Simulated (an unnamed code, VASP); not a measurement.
# CuF2 (CuF2 monolayer): VASP beside the unnamed code, part 2 of 2

One calculation is typed for both programs; each brings its own data sets. How far apart do they land? The cell is taken from a series of runs on this material, whose earlier steps may have relaxed, scaled, displaced or heated it; both programs get it as it stands.

VASP 6.6.1 and the unnamed code.

So far: Starting point; the unnamed code: single point, r2SCAN, DFT+U.

### 3. VASP: single point, r2SCAN, DFT+U

Level of this step: r2SCAN, DFT+U (Cu d 3.9 eV), spin-polarised from a ferromagnetic start; plane waves and PAW (Cu, F) (VASP).

The same cell, functional, mesh and smearing now go to VASP, with its own data sets.

Lines of VASP's logs that name or quote its potential files are left out.

INCAR

```
SYSTEM = CuF2
PREC = Accurate
ENCUT = 580
EDIFF = 1E-06
NELM = 200
ISMEAR = -1
SIGMA = 0.03
LREAL = .FALSE.
ALGO = Normal
METAGGA = R2SCAN
LASPH = .TRUE.
NBANDS = 36
ISPIN = 2
MAGMOM = 0.83 0.83 0.08 0.08 0.07 0.07
LDAU = .TRUE.
LDAUTYPE = 2
LDAUL = 2 -1
LDAUU = 3.9 0
LDAUJ = 0 0
LDAUPRINT = 1
LMAXMIX = 4
LORBIT = 11
LWAVE = .FALSE.
LCHARG = .FALSE.
ISIF = 2
GGA_COMPAT = .FALSE.
LMIXTAU = .TRUE.
KPAR = 2
```

POSCAR

```
CuF2
1.0
    3.8447819400      3.7327980000      0.0000000000
    0.0000000000      7.4655960000      0.0000000000
    0.0000000000      0.0000000000     15.0000000000
Cu F
2 4
Direct
    0.0000000000      0.0000000000      0.5000000000
    0.0000000000      0.5000000000      0.5000000000
    0.5000000000      0.7500000000      0.5000000000
    0.5000000000      0.2500000000      0.5000000000
    0.0000000000      0.2500000000      0.5000000000
    0.0000000000      0.7500000000      0.5000000000
```

KPOINTS

```
Automatic mesh
0
Gamma
7 7 1
0 0 0
```

PAW data sets: Cu and F (PBE family, release 64).

On the command line:

```
mpirun -np 2 vasp_std
```

Numbers of over 12 decimals in the logs are rounded to 6 here.

Log:

```text
[banner, memory and clock lines left out]
running    2 mpi-ranks, on    1 nodes
 distrk:  each k-point on    1 cores,    2 groups
 distr:  one band on    1 cores,    1 groups

 POSCAR found type information on POSCAR CuF
 POSCAR found :  2 types and       6 ions
|                                                                             |
|               ----> ADVICE to this user running VASP <----                  |
|                                                                             |
|     You enforced a specific xc type in the INCAR file but a different       |
|     [... a line on the potential file left out ...]
|     I HOPE YOU KNOW WHAT YOU ARE DOING!                                     |
|                                                                             |

 LDA part: xc-table for (None), standard interpolation
 POSCAR, INCAR and KPOINTS ok, starting setup
 FFT: planning ... GRIDC
 FFT: planning ... GRID_SOFT
 FFT: planning ... GRID
 WAVECAR not read
 entering main loop
       N       E                     dE             d eps       ncg     rms          rms(c)
DAV:   1     0.549712919691E+03    0.54971E+03   -0.19729E+04  2304   0.122E+03
DAV:   2     0.557924290208E+02   -0.49392E+03   -0.43361E+03  2868   0.310E+02
DAV:   3    -0.536629088649E+02   -0.10946E+03   -0.10701E+03  3036   0.170E+02
DAV:   4    -0.587465874314E+02   -0.50837E+01   -0.50631E+01  3040   0.489E+01
DAV:   5    -0.588509362896E+02   -0.10435E+00   -0.10426E+00  2696   0.641E+00    0.148E+01
DAV:   6    -0.485209418778E+02    0.10330E+02   -0.33616E+01  3272   0.100E+02    0.529E+00
DAV:   7    -0.437115637831E+02    0.48094E+01   -0.54179E+00  3480   0.225E+01    0.372E+00
DAV:   8    -0.459498620675E+02   -0.22383E+01   -0.69559E-01  3240   0.185E+01    0.220E+00
DAV:   9    -0.427929313910E+02    0.31569E+01   -0.88135E-01  3216   0.142E+01    0.123E+00
DAV:  10    -0.428550807072E+02   -0.62149E-01   -0.23288E-01  3120   0.501E+00    0.483E-01
DAV:  11    -0.427441259597E+02    0.11095E+00   -0.43069E-02  2772   0.205E+00    0.171E-01
DAV:  12    -0.424410570498E+02    0.30307E+00   -0.54896E-02  3056   0.248E+00    0.125E-01
DAV:  13    -0.421985907998E+02    0.24247E+00   -0.49808E-02  2448   0.195E+00    0.107E-01
DAV:  14    -0.421467506156E+02    0.51840E-01   -0.84085E-02  2324   0.237E+00    0.125E-01
[...]
DAV:  31    -0.421286287981E+02   -0.10005E-02   -0.15788E-04  2320   0.101E-01    0.175E-03
DAV:  32    -0.421287696253E+02   -0.14083E-03   -0.23897E-05  2320   0.438E-02    0.260E-03
DAV:  33    -0.421287511390E+02    0.18486E-04   -0.80110E-06  2124   0.279E-02    0.181E-03
DAV:  34    -0.421287353627E+02    0.15776E-04   -0.70970E-06  2168   0.263E-02    0.997E-04
DAV:  35    -0.421287728140E+02   -0.37451E-04   -0.96060E-06  2232   0.298E-02    0.571E-04
DAV:  36    -0.421287747875E+02   -0.19735E-05   -0.46936E-06  2064   0.227E-02    0.742E-04
DAV:  37    -0.421287768710E+02   -0.20835E-05   -0.24808E-06  2008   0.165E-02    0.473E-04
DAV:  38    -0.421287768551E+02    0.15886E-07   -0.23626E-07  1680   0.533E-03
   1 F= -.42128777E+02 E0= -.42128777E+02  d E =-.167696E-10  mag=     2.0000
```

Parts of OUTCAR (step 3):

```text
ion  position               nearest neighbor table
   1  0.000  0.000  0.500-   5 1.87   6 1.87   3 1.92   4 1.92
   2  0.000  0.500  0.500-   5 1.87   6 1.87   4 1.92   3 1.92
   3  0.500  0.750  0.500-   2 1.92   1 1.92
   4  0.500  0.250  0.500-   1 1.92   2 1.92
   5  0.000  0.250  0.500-   1 1.87   2 1.87
   6  0.000  0.750  0.500-   1 1.87   2 1.87

  LATTYP: Found a base centered orthorhombic cell.
 ALAT       =     7.4655960000
 B/A-ratio  =     1.0300000000
 C/A-ratio  =     2.0092166787

 Subroutine GETGRP returns: Found  8 space group operations
 (whereof  8 operations were pure point group operations)

The static configuration has the point symmetry D_2h.

 Found     16 irreducible k-points:

   k-points           NKPTS =     16   k-points in BZ     NKDIM =     16   number of bands    NBANDS=     36

   dimension x,y,z NGX =    42 NGY =   60 NGZ =  120
   dimension x,y,z NGXF=    84 NGYF=  120 NGZF=  240

   ENCUT  =  580.0 eV  42.63 Ry    6.53 a.u.  10.52 14.66 29.46*2*pi/ulx,y,z

   NELECT =      50.0000    total number of electrons

 k-points in reciprocal lattice and weights: Automatic mesh
   0.00000000  0.00000000  0.00000000       0.020
   0.14285714  0.00000000  0.00000000       0.041
   0.28571429  0.00000000  0.00000000       0.041
   0.42857143  0.00000000  0.00000000       0.041
   0.00000000  0.14285714  0.00000000       0.082
   0.28571429  0.14285714  0.00000000       0.082
   0.42857143  0.14285714  0.00000000       0.082
  -0.42857143  0.14285714  0.00000000       0.041
   0.00000000  0.28571429  0.00000000       0.082
[...]
-0.42857143  0.42857143  0.00000000       0.082
  -0.28571429  0.42857143  0.00000000       0.041

atom =   1  type =  1  l = 2

 onsite density matrix

spin component  1

  0.9872 -0.0000 -0.0000  0.0000 -0.0000
 -0.0000  0.9813 -0.0000  0.0000  0.0000
 -0.0000 -0.0000  0.9686 -0.0000  0.0012
  0.0000  0.0000 -0.0000  0.9797  0.0000
 -0.0000  0.0000  0.0012  0.0000  1.0310

spin component  2

  0.9872  0.0000 -0.0000 -0.0000  0.0000
  0.0000  0.9801 -0.0000  0.0000 -0.0000
 -0.0000 -0.0000  0.9607  0.0000 -0.0155
 -0.0000  0.0000  0.0000  0.9784  0.0000
  0.0000 -0.0000 -0.0155  0.0000  0.1888

 occupancies and eigenvectors

  o =  0.1885  v =  0.0000  0.0000  0.0000  0.0000  0.0000  0.0000 -0.0000 -0.0200  0.0000 -0.9998      0.0000  0.0000  0.0000  0.0000  0.0000  0.0000  0.0000  0.0000  0.0000  0.0000
  o =  0.9610  v =  0.0000  0.0000  0.0000  0.0000  0.0000  0.0000  0.0000  0.9998 -0.0000 -0.0200      0.0000  0.0000  0.0000  0.0000  0.0000  0.0000  0.0000  0.0000  0.0000  0.0000
  o =  0.9686  v =  0.0000  0.0000  0.9998 -0.0000 -0.0186  0.0000  0.0000  0.0000  0.0000  0.0000      0.0000  0.0000  0.0000  0.0000  0.0000  0.0000  0.0000  0.0000  0.0000  0.0000
  o =  0.9784  v =  0.0000  0.0000  0.0000  0.0000  0.0000  0.0000 -0.0000  0.0000  1.0000  0.0000      0.0000  0.0000  0.0000  0.0000  0.0000  0.0000  0.0000  0.0000  0.0000  0.0000
  o =  0.9797  v =  0.0000 -0.0000 -0.0000 -1.0000  0.0000  0.0000  0.0000  0.0000  0.0000  0.0000      0.0000  0.0000  0.0000  0.0000  0.0000  0.0000  0.0000  0.0000  0.0000  0.0000
  o =  0.9801  v =  0.0000  0.0000  0.0000  0.0000  0.0000  0.0000 -1.0000  0.0000 -0.0000 -0.0000      0.0000  0.0000  0.0000  0.0000  0.0000  0.0000  0.0000  0.0000  0.0000  0.0000
  o =  0.9813  v =  0.0000  1.0000 -0.0000 -0.0000  0.0000  0.0000  0.0000  0.0000  0.0000  0.0000      0.0000  0.0000  0.0000  0.0000  0.0000  0.0000  0.0000  0.0000  0.0000  0.0000
  o =  0.9872  v =  0.0000  0.0000  0.0000  0.0000  0.0000  1.0000  0.0000  0.0000  0.0000  0.0000      0.0000  0.0000  0.0000  0.0000  0.0000  0.0000  0.0000  0.0000  0.0000  0.0000
  o =  0.9872  v =  1.0000  0.0000  0.0000  0.0000  0.0000  0.0000  0.0000  0.0000  0.0000  0.0000      0.0000  0.0000  0.0000  0.0000  0.0000  0.0000  0.0000  0.0000  0.0000  0.0000
  o =  1.0310  v =  0.0000 -0.0000  0.0186  0.0000  0.9998  0.0000  0.0000  0.0000  0.0000  0.0000      0.0000  0.0000  0.0000  0.0000  0.0000  0.0000  0.0000  0.0000  0.0000  0.0000

atom =   2  type =  1  l = 2

 onsite density matrix

spin component  1

  0.9872  0.0000 -0.0000  0.0000  0.0000
  0.0000  0.9813  0.0000 -0.0000  0.0000
 -0.0000  0.0000  0.9686  0.0000  0.0012
  0.0000 -0.0000  0.0000  0.9797  0.0000
  0.0000  0.0000  0.0012  0.0000  1.0310

spin component  2

  0.9872  0.0000 -0.0000 -0.0000 -0.0000
  0.0000  0.9801 -0.0000 -0.0000 -0.0000
 -0.0000 -0.0000  0.9607  0.0000 -0.0155
 -0.0000 -0.0000  0.0000  0.9784  0.0000
 -0.0000 -0.0000 -0.0155  0.0000  0.1888

 occupancies and eigenvectors

  o =  0.1885  v =  0.0000  0.0000  0.0000  0.0000  0.0000  0.0000  0.0000  0.0200 -0.0000  0.9998      0.0000  0.0000  0.0000  0.0000  0.0000  0.0000  0.0000  0.0000  0.0000  0.0000
  o =  0.9610  v =  0.0000  0.0000  0.0000  0.0000  0.0000  0.0000 -0.0000  0.9998 -0.0000 -0.0200      0.0000  0.0000  0.0000  0.0000  0.0000  0.0000  0.0000  0.0000  0.0000  0.0000
  o =  0.9686  v =  0.0000  0.0000  0.9998  0.0000 -0.0186  0.0000  0.0000  0.0000  0.0000  0.0000      0.0000  0.0000  0.0000  0.0000  0.0000  0.0000  0.0000  0.0000  0.0000  0.0000
  o =  0.9784  v =  0.0000  0.0000  0.0000  0.0000  0.0000  0.0000 -0.0000 -0.0000  1.0000  0.0000      0.0000  0.0000  0.0000  0.0000  0.0000  0.0000  0.0000  0.0000  0.0000  0.0000
  o =  0.9797  v =  0.0000  0.0000 -0.0000  1.0000 -0.0000  0.0000  0.0000  0.0000  0.0000  0.0000      0.0000  0.0000  0.0000  0.0000  0.0000  0.0000  0.0000  0.0000  0.0000  0.0000
  o =  0.9801  v =  0.0000  0.0000  0.0000  0.0000  0.0000  0.0000  1.0000  0.0000  0.0000  0.0000      0.0000  0.0000  0.0000  0.0000  0.0000  0.0000  0.0000  0.0000  0.0000  0.0000
  o =  0.9813  v =  0.0000 -1.0000  0.0000  0.0000 -0.0000  0.0000  0.0000  0.0000  0.0000  0.0000      0.0000  0.0000  0.0000  0.0000  0.0000  0.0000  0.0000  0.0000  0.0000  0.0000
  o =  0.9872  v =  0.0000  0.0000  0.0000  0.0000  0.0000  1.0000  0.0000  0.0000  0.0000  0.0000      0.0000  0.0000  0.0000  0.0000  0.0000  0.0000  0.0000  0.0000  0.0000  0.0000
  o =  0.9872  v =  1.0000  0.0000  0.0000  0.0000  0.0000  0.0000  0.0000  0.0000  0.0000  0.0000      0.0000  0.0000  0.0000  0.0000  0.0000  0.0000  0.0000  0.0000  0.0000  0.0000
  o =  1.0310  v =  0.0000  0.0000 -0.0186 -0.0000 -0.9998  0.0000  0.0000  0.0000  0.0000  0.0000      0.0000  0.0000  0.0000  0.0000  0.0000  0.0000  0.0000  0.0000  0.0000  0.0000

 average (electrostatic) potential at core
       1 -81.8710       2 -81.8710       3 -87.1968       4 -87.1968       5 -87.5637
       6 -87.5637

 E-fermi :  -5.3627

 spin component 1
 k-point     1 :       0.0000    0.0000    0.0000
  band No.  band energies     occupation
    ...
     22      -7.5162      1.00000
     23      -7.4432      1.00000
     24      -7.3290      1.00000
     25      -6.9344      1.00000
     26      -5.9783      1.00000
     27      -0.9643      0.00000
     28       0.9708      0.00000
     29       1.3597      0.00000
     30       2.8015      0.00000
     31       2.9182      0.00000
    ...

 k-point     2 :       0.1429    0.0000    0.0000
  band No.  band energies     occupation
    ...
     22      -7.4664      1.00000
     23      -7.4626      1.00000
     24      -7.4465      1.00000
     25      -7.0475      1.00000
     26      -6.2784      1.00000
     27      -0.6335      0.00000
     28       1.1339      0.00000
     29       1.5740      0.00000
     30       2.7419      0.00000
     31       2.9828      0.00000
    ...

 k-point     3 :       0.2857    0.0000    0.0000
  band No.  band energies     occupation
    ...
     22      -7.5512      1.00000
     23      -7.4539      1.00000
     24      -7.3469      1.00000
     25      -7.2743      1.00000
     26      -7.0835      1.00000
     27       0.2316      0.00000
     28       1.6015      0.00000
     29       2.1897      0.00000
     30       2.2086      0.00000
     31       2.6047      0.00000
    ...

 k-point     4 :       0.4286    0.0000    0.0000
  band No.  band energies     occupation
    ...
     22      -7.9290      1.00000
     23      -7.4598      1.00000
     24      -7.3968      1.00000
     25      -7.3807      1.00000
     26      -7.2581      1.00000
     27       1.2774      0.00000
     28       1.7730      0.00000
     29       2.2330      0.00000
     30       2.4938      0.00000
     31       3.1354      0.00000
    ...

 k-point     5 :       0.0000    0.1429    0.0000
  band No.  band energies     occupation
    ...
     22      -7.5112      1.00000
     23      -7.4917      1.00000
     24      -7.3619      1.00000
     25      -6.9939      1.00000
     26      -6.1250      1.00000
     27      -0.7905      0.00000
     28       1.0552      0.00000
     29       1.4703      0.00000
     30       2.7571      0.00000
     31       3.0021      0.00000
    ...

 k-point     6 :       0.2857    0.1429    0.0000
  band No.  band energies     occupation
    ...
     22      -7.6464      1.00000
     23      -7.4677      1.00000
     24      -7.3879      1.00000
     25      -7.2155      1.00000
     26      -6.6676      1.00000
     27      -0.1773      0.00000
     28       1.3741      0.00000
     29       1.8967      0.00000
     30       2.2749      0.00000
     31       2.5948      0.00000
    ...

  Total       -5.1205894     -1.2239484     -0.1755674      0.0000000      0.0000000      0.0000000
  in kB      -19.0547423     -4.5545578     -0.6533216      0.0000000      0.0000000      0.0000000
  external PRESSURE =      -8.0875406 kB  Pullay stress =       0.0000000 kB

  energy-cutoff  :      580.00
  volume of cell :      430.55
      direct lattice vectors                 reciprocal lattice vectors
     3.844781940  3.732798000  0.000000000     0.260092774  0.000000000  0.000000000
     0.000000000  7.465596000  0.000000000    -0.130046387  0.133947779  0.000000000
     0.000000000  0.000000000 15.000000000     0.000000000  0.000000000  0.066666667

 POSITION                                       TOTAL-FORCE (eV/Angst)
 -----------------------------------------------------------------------------------
      0.00000      0.00000      7.50000        -0.000000     -0.000000     -0.000000
      0.00000      3.73280      7.50000        -0.000000     -0.000000     -0.000000
      1.92239      7.46560      7.50000         0.000000      0.000000      0.000000
      1.92239      3.73280      7.50000         0.000000     -0.000000      0.000000
      0.00000      1.86640      7.50000        -0.000000     -0.000000      0.000000
      0.00000      5.59920      7.50000        -0.000000      0.000000      0.000000
 -----------------------------------------------------------------------------------
    total drift:                                0.000000      0.000000      0.000000

  FREE ENERGIE OF THE ION-ELECTRON SYSTEM (eV)
  ---------------------------------------------------
  free  energy   TOTEN  =       -42.1287768551 eV

  energy  without entropy=      -42.1287768551  energy(sigma->0) =      -42.12877686

 total charge
# of ion       s       p       d       tot
------------------------------------------
    1        0.303   0.338   9.025   9.666
    2        0.303   0.338   9.025   9.666
    3        1.729   4.389   0.000   6.118
    4        1.729   4.389   0.000   6.118
    5        1.729   4.407   0.000   6.136
    6        1.729   4.407   0.000   6.136
--------------------------------------------------
tot          7.522  18.268  18.050  43.840

 magnetization (x)
# of ion       s       p       d       tot
------------------------------------------
    1        0.007   0.008   0.853   0.868
    2        0.007   0.008   0.853   0.868
    3        0.005   0.068   0.000   0.073
    4        0.005   0.068   0.000   0.073
    5        0.005   0.062   0.000   0.067
    6        0.005   0.062   0.000   0.067
--------------------------------------------------
tot          0.034   0.276   1.705   2.015

[... 6 further parts left out ...]
```

The magnetic state follows from one typed start and may not be the lowest. The PAW data sets were made with PBE, which is usual practice but a small mismatch for other functionals.

### 4. Side by side

Known differences besides the potentials themselves: VASP starts from the moments at which the unnamed code ended; U acts on the PAW sphere in VASP and on atomic orbitals in the unnamed code, so only states and trends compare; VASP keeps PBE cores, the unnamed code makes them for the functional; the data sets hold 66 valence electrons in the unnamed code (on its default PAW (the set named soft_2) files) and 50 in VASP; the cutoff is 500 eV in the unnamed code and 580 eV in VASP; site moments are counted in spheres of each program's own size. Total energies have different zeros and are not compared.

Compared:

```csv
quantity,unnamed code,VASP,difference
gap on the k mesh (eV),1.606,2.021,-0.415
total moment (μB),2.00,2.00,0.00
moment on Cu1 (μB),0.83,0.87,-0.04
moment on Cu2 (μB),0.83,0.87,-0.04
moment on F3 (μB),0.08,0.07,+0.01
moment on F4 (μB),0.08,0.07,+0.01
moment on F5 (μB),0.07,0.07,+0.01
moment on F6 (μB),0.07,0.07,+0.01
```

A gap on the mesh is an upper bound, since the band edges may lie between its points. Where the cell holds vacuum, a pressure given here is an average over it and none of the material.

### 5. Other set-ups

Further runs change the set-up of one program: the unnamed code's method, potentials or start, or VASP's data sets, cutoff or form of LDA. The table gives the unnamed code less VASP for each quantity, since a change that brings one quantity closer may part another.

```csv
run,gap on the k mesh (eV),total moment (μB)
as above,-0.41,0
VASP with the data sets Cu_sv_GW and F and a cutoff of 670 eV,-0.70,0
```

### 6. Outcome

| Quantity | Value |
| --- | --- |
| difference in gap on the k mesh (single point, r2SCAN, DFT+U) | -0.41 eV |

**Reading.** The difference in gap on the k mesh is -0.41 eV (single point, r2SCAN, DFT+U). The data sets hold unlike numbers of valence electrons (66 in the unnamed code and 50 in VASP), so part of the differences may come from the potentials. Single point, r2SCAN, DFT+U, VASP with the data sets Cu_sv_GW and F and a cutoff of 670 eV: the difference in gap on the k mesh goes from -0.41 to -0.70 eV. How closely two codes agree says nothing of how well the functional describes the real material.

[Lines on the potential files, build, host, timing and source positions are cut from VASP's logs without a mark.]

[Logs are printed without paths, hosts, clocks, repeated set-up lines and the standing remarks that a program may print on its own settings, such as how far it seeks lower states.]

[Hosts, paths, dates, database ids (printed as entryN), source tags and the programs' standing remarks are cut or masked in the printed files.]

[VASP runs that did not converge can be left out without a line of their own.]
